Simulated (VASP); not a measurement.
# Si (Fd-3m) in VASP: a series of runs, part 2 of 2

VASP 6.6.1.

## (3) Single point, PBE

Contents of INCAR:

```
SYSTEM = Si
PREC = Accurate
ENCUT = 520
EDIFF = 1E-7
ISMEAR = 0
SIGMA = 0.1
LREAL = .False.
LASPH = .True.
NELM = 60
ALGO = Normal
ISIF = 2
LWAVE = .False.
LCHARG = .False.
GGA = PE
NBANDS = 11
```

Contents of KPOINTS:

```
regular mesh
0
Gamma
  6 6 6
  0 0 0
```

Contents of POSCAR:

```
Si
1.0
    0.0000000000      2.7218511865      2.7218511865
    2.7218511865      0.0000000000      2.7218511865
    2.7218511865      2.7218511865      0.0000000000
Si
2
Direct
    0.2500000000      0.2500000000      0.2500000000
    0.0000000000      0.0000000000      0.0000000000
```

Potentials or basis: VASP PAW PBE potentials, release 64 (Si).

The run is started by

```sh
$ cat potpaw_PBE.64/Si/POTCAR > POTCAR
$ mpirun -np 1 vasp_std > vasp.out
```

OUTCAR:

```text
SYSTEM = Si
   PREC = Accurate
   ENCUT = 520
   EDIFF = 1E-7
   ISMEAR = 0
   LREAL = .False.
   LASPH = .True.
   NELM = 60
   ISIF = 2
   GGA = PE

 ion  position               nearest neighbor table
   1  0.250  0.250  0.250-   2 2.36   2 2.36   2 2.36   2 2.36
   2  0.000  0.000  0.000-   1 2.36   1 2.36   1 2.36   1 2.36

  LATTYP: Found a face centered cubic cell.
 ALAT       =     5.4437023730

  Lattice vectors:

 A1 = (   0.0000000000,   2.7218511865,   2.7218511865)
 A2 = (   2.7218511865,   0.0000000000,   2.7218511865)
 A3 = (   2.7218511865,   2.7218511865,   0.0000000000)

Analysis of symmetry for initial positions (statically):
=====================================================================
 Subroutine PRICEL returns:
 Original cell was already a primitive cell.

 Routine SETGRP: Setting up the symmetry group for a
 face centered cubic supercell.

 Subroutine GETGRP returns: Found 48 space group operations
 (whereof 24 operations were pure point group operations)
 out of a pool of 48 trial point group operations.

The static configuration has the point symmetry T_d .
 The point group associated with its full space group is O_h .

Analysis of symmetry for dynamics (positions and initial velocities):
=====================================================================
 Subroutine PRICEL returns:
 Original cell was already a primitive cell.

 Routine SETGRP: Setting up the symmetry group for a
 face centered cubic supercell.

 Subroutine GETGRP returns: Found 48 space group operations
 (whereof 24 operations were pure point group operations)
 out of a pool of 48 trial point group operations.

The dynamic configuration has the point symmetry T_d .
 The point group associated with its full space group is O_h .

 Subroutine INISYM returns: Found 48 space group operations
 (whereof 24 operations are pure point group operations),
 and found     1 'primitive' translations

----------------------------------------------------------------------------------------

                                     Primitive cell

  volume of cell :      40.3295

  direct lattice vectors                    reciprocal lattice vectors
     0.000000000  2.721851186  2.721851186    -0.183698507  0.183698507  0.183698507
     2.721851186  0.000000000  2.721851186     0.183698507 -0.183698507  0.183698507
     2.721851186  2.721851186  0.000000000     0.183698507  0.183698507 -0.183698507

  length of vectors
     3.849278863  3.849278863  3.849278863     0.318175148  0.318175148  0.318175148

  position of ions in fractional coordinates (direct lattice)
     0.250000000  0.250000000  0.250000000
     0.000000000  0.000000000  0.000000000

  ion indices of the primitive-cell ions
   primitive index   ion index
                 1           1
                 2           2

----------------------------------------------------------------------------------------

 KPOINTS: regular mesh

Automatic generation of k-mesh.
 Grid dimensions read from file:
 generate k-points for:    6    6    6

 Generating k-lattice:

  Cartesian coordinates                     Fractional coordinates (reciprocal lattice)
    -0.030616418  0.030616418  0.030616418     0.166666667  0.000000000  0.000000000
     0.030616418 -0.030616418  0.030616418     0.000000000  0.166666667  0.000000000
     0.030616418  0.030616418 -0.030616418     0.000000000  0.000000000  0.166666667
[... 31 lines left out ...]
   number of dos      NEDOS =    301   number of ions     NIONS =      2
   total plane-waves  NPLWV =  27000
   dimension x,y,z NGX =    30 NGY =   30 NGZ =   30
   dimension x,y,z NGXF=    60 NGYF=   60 NGZF=   60
   ions per type =               2
   NGX,Y,Z   is equivalent  to a cutoff of  12.96, 12.96, 12.96 a.u.
   NGXF,Y,Z  is equivalent  to a cutoff of  25.91, 25.91, 25.91 a.u.
 SYSTEM =  Si
   PREC   = accura    normal or accurate (medium, high low for compatibility)
   ISTART =      0    job   : 0-new  1-cont  2-samecut
   ICHARG =      2    charge: 1-file 2-atom 10-const
   ISPIN  =      1    spin polarized calculation?
   LNONCOLLINEAR =      F non collinear calculations
   LSORBIT =      F    spin-orbit coupling
   LASPH  =      T    aspherical Exc in radial PAW
   ENCUT  =  520.0 eV  38.22 Ry    6.18 a.u.   7.16  7.16  7.16*2*pi/ulx,y,z
   NELM   =     60;   NELMIN=  2; NELMDL= -5     # of ELM steps
   EDIFF  = 0.1E-06   stopping-criterion for ELM
   LREAL  =      F    real-space projection
   EDIFFG = 0.1E-05   stopping-criterion for IOM
   NSW    =      0    number of steps for IOM
   IBRION =     -1    ionic relax: 0-MD 1-quasi-New 2-CG
   NFREE  =      0    steps in history (QN), initial steepest desc. (CG)
   ISIF   =      2    stress and relaxation
   ISYM   =      2    0-nonsym 1-usesym 2-fastsym
   POTIM  = 0.5000    time-step for ionic-motion
   TEBEG  =    0.0;   TEEND  =   0.0 temperature during run
   PSTRESS=    0.0 pullay stress
   NELECT =       8.0000    total number of electrons
   NUPDOWN=      -1.0000    fix difference up-down
   EMIN   =  10.00;   EMAX   =-10.00  energy-range for DOS
   EFERMI =   0.00;   METHOD = LEGACY
   ISMEAR =     0;   SIGMA  =   0.10  broadening in eV -4-tet -1-fermi 0-gaus
   EFERMI_NEDOS =   21; number of points for ismear=-14 and -15
   IALGO  =     38    algorithm
   IMIX   =      4    mixing-type and parameters
     AMIX     =   0.40;   BMIX     =  1.00
     AMIX_MAG =   1.60;   BMIX_MAG =  1.00
  volume/ion in A,a.u.               =      20.16       136.08
  Fermi-wavevector in a.u.,A,eV,Ry     =   0.954766  1.804247 12.402783  0.911579
  Thomas-Fermi vector in A             =   2.083543
   LORBIT       =      0    0 simple, 1 ext, 2 COOP (PROOUT), +10 PAW based schemes
   GGA     = PE    functional components
   LHFCALC =     F    Hartree Fock is set to
   AEXX    =    0.0000 exact exchange contribution
   IVDW    =     0    specifies the selected vdW correction
   LEPSILON=     F    determine dielectric tensor
   LRPA    =     F    only Hartree local field effects (RPA)
 non-spin polarized calculation
 Gauss-broadening in eV      SIGMA  =   0.10
  energy-cutoff  :      520.00
  volume of cell :       40.33
 maximum number of plane-waves:      1106
 NGX is ok and might be reduce to    30
   NGX = 15   NGY = 15   NGZ = 15

 number of electron       8.0000001 magnetization

 Free energy of the ion-electron system (eV)
  ---------------------------------------------------
  ext. energy  EPLUGINS =         0.00000000
  ---------------------------------------------------
  free energy    TOTEN  =       -10.82393311 eV

  energy without entropy =      -10.82393311  energy(sigma->0) =      -10.82393311

 E-fermi :   6.1160     XC(G=0):  -9.3762

 val. band max:        5.7615973321   @ k =   0.0000   0.0000   0.0000
 cond. band min:       6.4833668997   @ k =   0.5000   0.5000   0.0000
 fundamental gap:      0.7217695675
 Fermi energy:         6.1159665903

 k-point     1 :       0.0000    0.0000    0.0000
  band No.  band energies     occupation
      1      -6.1481      2.00000
      2       5.7616      2.00000
      3       5.7616      2.00000
      4       5.7616      2.00000
      5       8.3210      0.00000
      6       8.3210      0.00000
      7       8.3210      0.00000
      8       9.0534      0.00000
      9      13.4739      0.00000
     10      13.4739      0.00000
     11      13.6929      0.00000
[... 197 lines left out ...]
 k-point    16 :      -0.3333    0.5000    0.1667
  band No.  band energies     occupation
      1      -1.9116      2.00000
      2      -1.9116      2.00000
      3       2.1461      2.00000
      4       2.1461      2.00000
      5       8.5094      0.00000
      6       8.5094      0.00000
      7      12.4985      0.00000
      8      12.4985      0.00000
      9      16.2928      0.00000
     10      16.2928      0.00000
     11      18.6621      0.00000

------------------------ aborting loop because EDIFF is reached ----------------------------------------

  FORCE on cell =-STRESS in cart. coord.  units (eV):
  Direction    XX          YY          ZZ          XY          YZ          ZX
  --------------------------------------------------------------------------------------
  -------------------------------------------------------------------------------------
  Total        0.3332532      0.3332532      0.3332532      0.0000000      0.0000000     -0.0000000
  in kB       13.2392029     13.2392029     13.2392029      0.0000000      0.0000000     -0.0000000
  external PRESSURE =      13.2392029 kB  Pullay stress =       0.0000000 kB

 VOLUME and BASIS-vectors are now :
 -----------------------------------------------------------------------------
  energy-cutoff  :      520.00
  volume of cell :       40.33
      direct lattice vectors                 reciprocal lattice vectors
     0.000000000  2.721851186  2.721851186    -0.183698507  0.183698507  0.183698507
     2.721851186  0.000000000  2.721851186     0.183698507 -0.183698507  0.183698507
     2.721851186  2.721851186  0.000000000     0.183698507  0.183698507 -0.183698507

 POSITION                                       TOTAL-FORCE (eV/Angst)
 -----------------------------------------------------------------------------------
      1.36093      1.36093      1.36093        -0.000000     -0.000000     -0.000000
      0.00000      0.00000      0.00000         0.000000      0.000000      0.000000
 -----------------------------------------------------------------------------------
    total drift:                               -0.000000     -0.000000     -0.000000

  FREE ENERGIE OF THE ION-ELECTRON SYSTEM (eV)
  ---------------------------------------------------
  free  energy   TOTEN  =       -10.8239331147 eV

  energy  without entropy=      -10.8239331091  energy(sigma->0) =      -10.82393311
```

OSZICAR:

```text
N       E                     dE             d eps       ncg     rms          rms(c)
DAV:   1     0.497891918252E+01    0.49789E+01   -0.32296E+03   352   0.561E+02
DAV:   2    -0.104305655086E+02   -0.15409E+02   -0.14616E+02   432   0.788E+01
DAV:   3    -0.109997418486E+02   -0.56918E+00   -0.56715E+00   464   0.127E+01
DAV:   4    -0.110038018861E+02   -0.40600E-02   -0.40595E-02   424   0.124E+00
DAV:   5    -0.110038400158E+02   -0.38130E-04   -0.38129E-04   440   0.116E-01    0.485E+00
DAV:   6    -0.108794404490E+02    0.12440E+00   -0.69891E-02   406   0.109E+00    0.296E+00
DAV:   7    -0.108223444746E+02    0.57096E-01   -0.13604E-01   394   0.164E+00    0.180E-01
DAV:   8    -0.108236872074E+02   -0.13427E-02   -0.60152E-03   403   0.418E-01    0.809E-02
DAV:   9    -0.108239063836E+02   -0.21918E-03   -0.20891E-04   439   0.882E-02    0.593E-02
DAV:  10    -0.108239322166E+02   -0.25833E-04   -0.22258E-05   411   0.272E-02    0.543E-03
DAV:  11    -0.108239329262E+02   -0.70960E-06   -0.21835E-06   444   0.770E-03    0.325E-03
DAV:  12    -0.108239330650E+02   -0.13883E-06   -0.45720E-07   394   0.421E-03    0.198E-03
DAV:  13    -0.108239331147E+02   -0.49698E-07   -0.43031E-09   254   0.456E-04
   1 F= -.10823933E+02 E0= -.10823933E+02  d E =-.565527E-08
```

stdout:

```text
POSCAR found type information on POSCAR Si
 POSCAR found :  1 types and       2 ions
 scaLAPACK will be used
 LDA part: xc-table for (Slater+PW92), standard interpolation
 POSCAR, INCAR and KPOINTS ok, starting setup
 FFT: planning ... GRIDC
 FFT: planning ... GRID_SOFT
 FFT: planning ... GRID
 WAVECAR not read
 entering main loop
```

Wall time 14 s (1 thread of Intel Xeon 6975P-C, shared host); peak memory 0.15 GiB.

What came out:

- Free energy: -10.8239 eV
- Pressure: 1.3 GPa
- Band gap on the k mesh: 0.72 eV, indirect (least direct gap 2.56 eV)

Levels at points of the mesh, in eV from the valence-band top:
```csv
k point,band 1,band 2,band 3,band 4,band 5,band 6,band 7,band 8
"(0.00, 0.00, 0.00)",-11.91,0.00,0.00,0.00,2.56,2.56,2.56,3.29
"(0.50, 0.00, 0.00)",-9.60,-6.93,-1.19,-1.19,1.51,3.34,3.34,7.72
"(0.50, 0.50, 0.00)",-7.79,-7.79,-2.83,-2.83,0.72,0.72,10.05,10.05
```

A k mesh can miss the band edges. PBE gaps usually lie below the measured ones, often by a third to a half.

## (4) Single point, PBE

Contents of INCAR:

```
SYSTEM = Si
ALGO = Normal ; EDIFF = 1E-6
ENCUT = 500 ; GGA = PE
GGA_COMPAT = .FALSE. ; ISIF = 2
ISMEAR = 0 ; LASPH = .TRUE.
LCHARG = .TRUE. ; LELF = .TRUE.
LREAL = .FALSE. ; LVHAR = .TRUE.
LWAVE = .FALSE. ; NBANDS = 11
NELM = 120 ; PREC = Accurate
SIGMA = 0.1
```

Contents of KPOINTS:

```
k-points
0
G
  2 2 2
  0 0 0
```

POSCAR is that of step 3.

Potentials or basis: VASP PAW PBE potentials, release 64 (Si).

The run is started by

```sh
$ cat potpaw_PBE.64/Si/POTCAR > POTCAR
$ mpirun -np 1 vasp_std > vasp.out
```

OUTCAR:

```text
SYSTEM = Si
   EDIFF = 1E-6
   ENCUT = 500
   GGA = PE
   ISIF = 2
   ISMEAR = 0
   LASPH = .TRUE.
   LREAL = .FALSE.
   NELM = 120
   PREC = Accurate

 ion  position               nearest neighbor table
   1  0.250  0.250  0.250-   2 2.36   2 2.36   2 2.36   2 2.36
   2  0.000  0.000  0.000-   1 2.36   1 2.36   1 2.36   1 2.36

  LATTYP: Found a face centered cubic cell.
 ALAT       =     5.4437023730

  Lattice vectors:

 A1 = (   0.0000000000,   2.7218511865,   2.7218511865)
 A2 = (   2.7218511865,   0.0000000000,   2.7218511865)
 A3 = (   2.7218511865,   2.7218511865,   0.0000000000)

Analysis of symmetry for initial positions (statically):
=====================================================================
 Subroutine PRICEL returns:
 Original cell was already a primitive cell.

 Routine SETGRP: Setting up the symmetry group for a
 face centered cubic supercell.

 Subroutine GETGRP returns: Found 48 space group operations
 (whereof 24 operations were pure point group operations)
 out of a pool of 48 trial point group operations.

The static configuration has the point symmetry T_d .
 The point group associated with its full space group is O_h .
[... 151 lines left out ...]
      2       6.0571      1.99998
      3       6.0571      1.99998
      4       6.0571      1.99998
      5       8.4986      0.00000
      6       8.4986      0.00000
      7       8.4986      0.00000
      8       9.3726      0.00000
      9      13.6235      0.00000
     10      13.6235      0.00000
     11      13.9884      0.00000
[... 15 lines left out ...]
 k-point     3 :       0.5000    0.5000    0.0000
  band No.  band energies     occupation
      1      -1.7668      2.00000
      2      -1.7668      2.00000
      3       3.1620      2.00000
      4       3.1620      2.00000
      5       6.6688      0.00001
      6       6.6688      0.00001
      7      16.0581      0.00000
      8      16.0581      0.00000
      9      16.9689      0.00000
     10      16.9689      0.00000
     11      18.4128      0.00000

------------------------ aborting loop because EDIFF is reached ----------------------------------------

  FORCE on cell =-STRESS in cart. coord.  units (eV):
  Direction    XX          YY          ZZ          XY          YZ          ZX
  --------------------------------------------------------------------------------------
  -------------------------------------------------------------------------------------
  Total        2.2659568      2.2659568      2.2659568      0.0000000     -0.0000000      0.0000000
  in kB       90.0200141     90.0200141     90.0200141      0.0000000     -0.0000000      0.0000000
  external PRESSURE =      90.0200141 kB  Pullay stress =       0.0000000 kB

 VOLUME and BASIS-vectors are now :
 -----------------------------------------------------------------------------
  energy-cutoff  :      500.00
  volume of cell :       40.33
      direct lattice vectors                 reciprocal lattice vectors
     0.000000000  2.721851186  2.721851186    -0.183698507  0.183698507  0.183698507
     2.721851186  0.000000000  2.721851186     0.183698507 -0.183698507  0.183698507
     2.721851186  2.721851186  0.000000000     0.183698507  0.183698507 -0.183698507

 POSITION                                       TOTAL-FORCE (eV/Angst)
 -----------------------------------------------------------------------------------
      1.36093      1.36093      1.36093         0.000000      0.000000      0.000000
      0.00000      0.00000      0.00000        -0.000000     -0.000000     -0.000000
 -----------------------------------------------------------------------------------
    total drift:                                0.000000      0.000000     -0.000000

  FREE ENERGIE OF THE ION-ELECTRON SYSTEM (eV)
  ---------------------------------------------------
  free  energy   TOTEN  =        -8.3079458773 eV

  energy  without entropy=       -8.3079407141  energy(sigma->0) =       -8.30794330
```

OSZICAR:

```text
N       E                     dE             d eps       ncg     rms          rms(c)
DAV:   1     0.122069623567E+02    0.12207E+02   -0.32133E+03    66   0.558E+02
DAV:   2    -0.764666729733E+01   -0.19854E+02   -0.19185E+02    83   0.856E+01
DAV:   3    -0.866362160315E+01   -0.10170E+01   -0.10124E+01   100   0.159E+01
DAV:   4    -0.867125524301E+01   -0.76336E-02   -0.76330E-02    83   0.138E+00
DAV:   5    -0.867126620325E+01   -0.10960E-04   -0.10960E-04    81   0.609E-02    0.555E+00
DAV:   6    -0.841244499450E+01    0.25882E+00   -0.12024E-01    72   0.156E+00    0.345E+00
DAV:   7    -0.830093262961E+01    0.11151E+00   -0.24350E-01    72   0.246E+00    0.302E-01
DAV:   8    -0.830698481027E+01   -0.60522E-02   -0.15631E-02    75   0.677E-01    0.872E-02
DAV:   9    -0.830788255837E+01   -0.89775E-03   -0.89656E-04    75   0.166E-01    0.707E-02
DAV:  10    -0.830794085002E+01   -0.58292E-04   -0.43943E-05    75   0.415E-02    0.752E-03
DAV:  11    -0.830794597424E+01   -0.51242E-05   -0.10455E-05    72   0.161E-02    0.290E-03
DAV:  12    -0.830794587731E+01    0.96928E-07   -0.46381E-07    83   0.494E-03
   1 F= -.83079459E+01 E0= -.83079433E+01  d E =-.516319E-05
```

stdout:

```text
POSCAR found type information on POSCAR Si
 POSCAR found :  1 types and       2 ions
 scaLAPACK will be used
 LDA part: xc-table for (Slater+PW92), standard interpolation
 POSCAR, INCAR and KPOINTS ok, starting setup
 FFT: planning ... GRIDC
 FFT: planning ... GRID_SOFT
 FFT: planning ... GRID
 WAVECAR not read
 entering main loop
```

It took 5.6 s on 1 thread of Intel Xeon 8259CL, shared host; peak memory 0.14 GiB.

What came out:

* Free energy: -8.3079 eV
* Pressure: 9.0 GPa
* Band gap on the k mesh: 0.61 eV, indirect (least direct gap 2.44 eV)

Caveat: the k points lie up to 1.00 Å⁻¹ apart. A k mesh can miss the band edges.

## (5) Single point, PBE

This run uses another cell than the first one, of 19.10 Å³/atom, 0.947 times its volume.

Contents of INCAR:

```
ALGO     = Normal         # electronic algorithm
EDIFF    = 1E-6           # SCF threshold, eV
ENCUT    = 500            # plane-wave cutoff, eV
GGA      = PE             # functional
GGA_COMPAT= F            
ISIF     = 2              # what is computed and relaxed
ISMEAR   = 0              # smearing method
LASPH    = T              # aspherical terms in the spheres
LCHARG   = F              # write CHGCAR
LREAL    = F              # projectors in reciprocal space
LWAVE    = F              # write WAVECAR
NBANDS   = 11             # bands
NELM     = 120            # most SCF steps
PREC     = Accurate       # precision mode
SIGMA    = 0.1            # smearing width, eV
```

Contents of KPOINTS:

```
k-points
0
Gamma
  2 2 2
```

Contents of POSCAR:

```
Si
1.0
    0.0000000000      2.6728896956      2.6728896956
    2.6728896956      0.0000000000      2.6728896956
    2.6728896956      2.6728896956      0.0000000000
Si
2
Direct
    0.2500000000      0.2500000000      0.2500000000
    0.0000000000      0.0000000000      0.0000000000
```

The run is started by

```sh
$ cat potpaw_PBE.64/Si/POTCAR > POTCAR
$ mpirun -np 1 vasp_std > vasp.out
```

Run time: 5.5 s. Hardware: 1 thread of Intel Xeon 8259CL, shared host; peak memory 0.14 GiB.

Results (log left out):

```yaml
Free_energy: -8.1426 eV
Pressure: 16.1 GPa
Band_gap_on_the_k_mesh: 0.48 eV, indirect (least direct gap 2.45 eV)
```

Levels at points of the mesh, in eV from the valence-band top:
| k point | band 1 | band 2 | band 3 | band 4 | band 5 | band 6 | band 7 | band 8 |
| --- | --- | --- | --- | --- | --- | --- | --- | --- |
| (0.00, 0.00, 0.00) | -12.35 | 0.00 | 0.00 | 0.00 | 2.45 | 2.45 | 2.45 | 3.95 |
| (0.50, 0.00, 0.00) | -9.88 | -7.27 | -1.27 | -1.27 | 1.66 | 3.16 | 3.16 | 7.68 |
| (0.50, 0.50, 0.00) | -8.01 | -8.01 | -3.05 | -3.05 | 0.48 | 0.48 | 10.47 | 10.47 |

Caveat: the k points lie up to 1.02 Å⁻¹ apart.

## (6) The runs side by side

```csv
cell,k mesh,cutoff (eV),gap on the mesh (eV),pressure (GPa)
"a = 3.849 Å, angles 60.0°, 2 atoms",6 × 6 × 6,520,0.72,1.3
"a = 3.849 Å, angles 60.0°, 2 atoms",2 × 2 × 2,500,0.61,9.0
"a = 3.780 Å, angles 60.0°, 2 atoms",2 × 2 × 2,500,0.48,16.1
```

Alike in all rows: task single point; level PBE; potentials or basis VASP PAW PBE potentials, release 64 (Si); no spin polarisation; smearing gaussian 0.1 eV.

Caveats: some runs use coarse meshes.

Absolute energies hang on the potentials; compare differences alone.
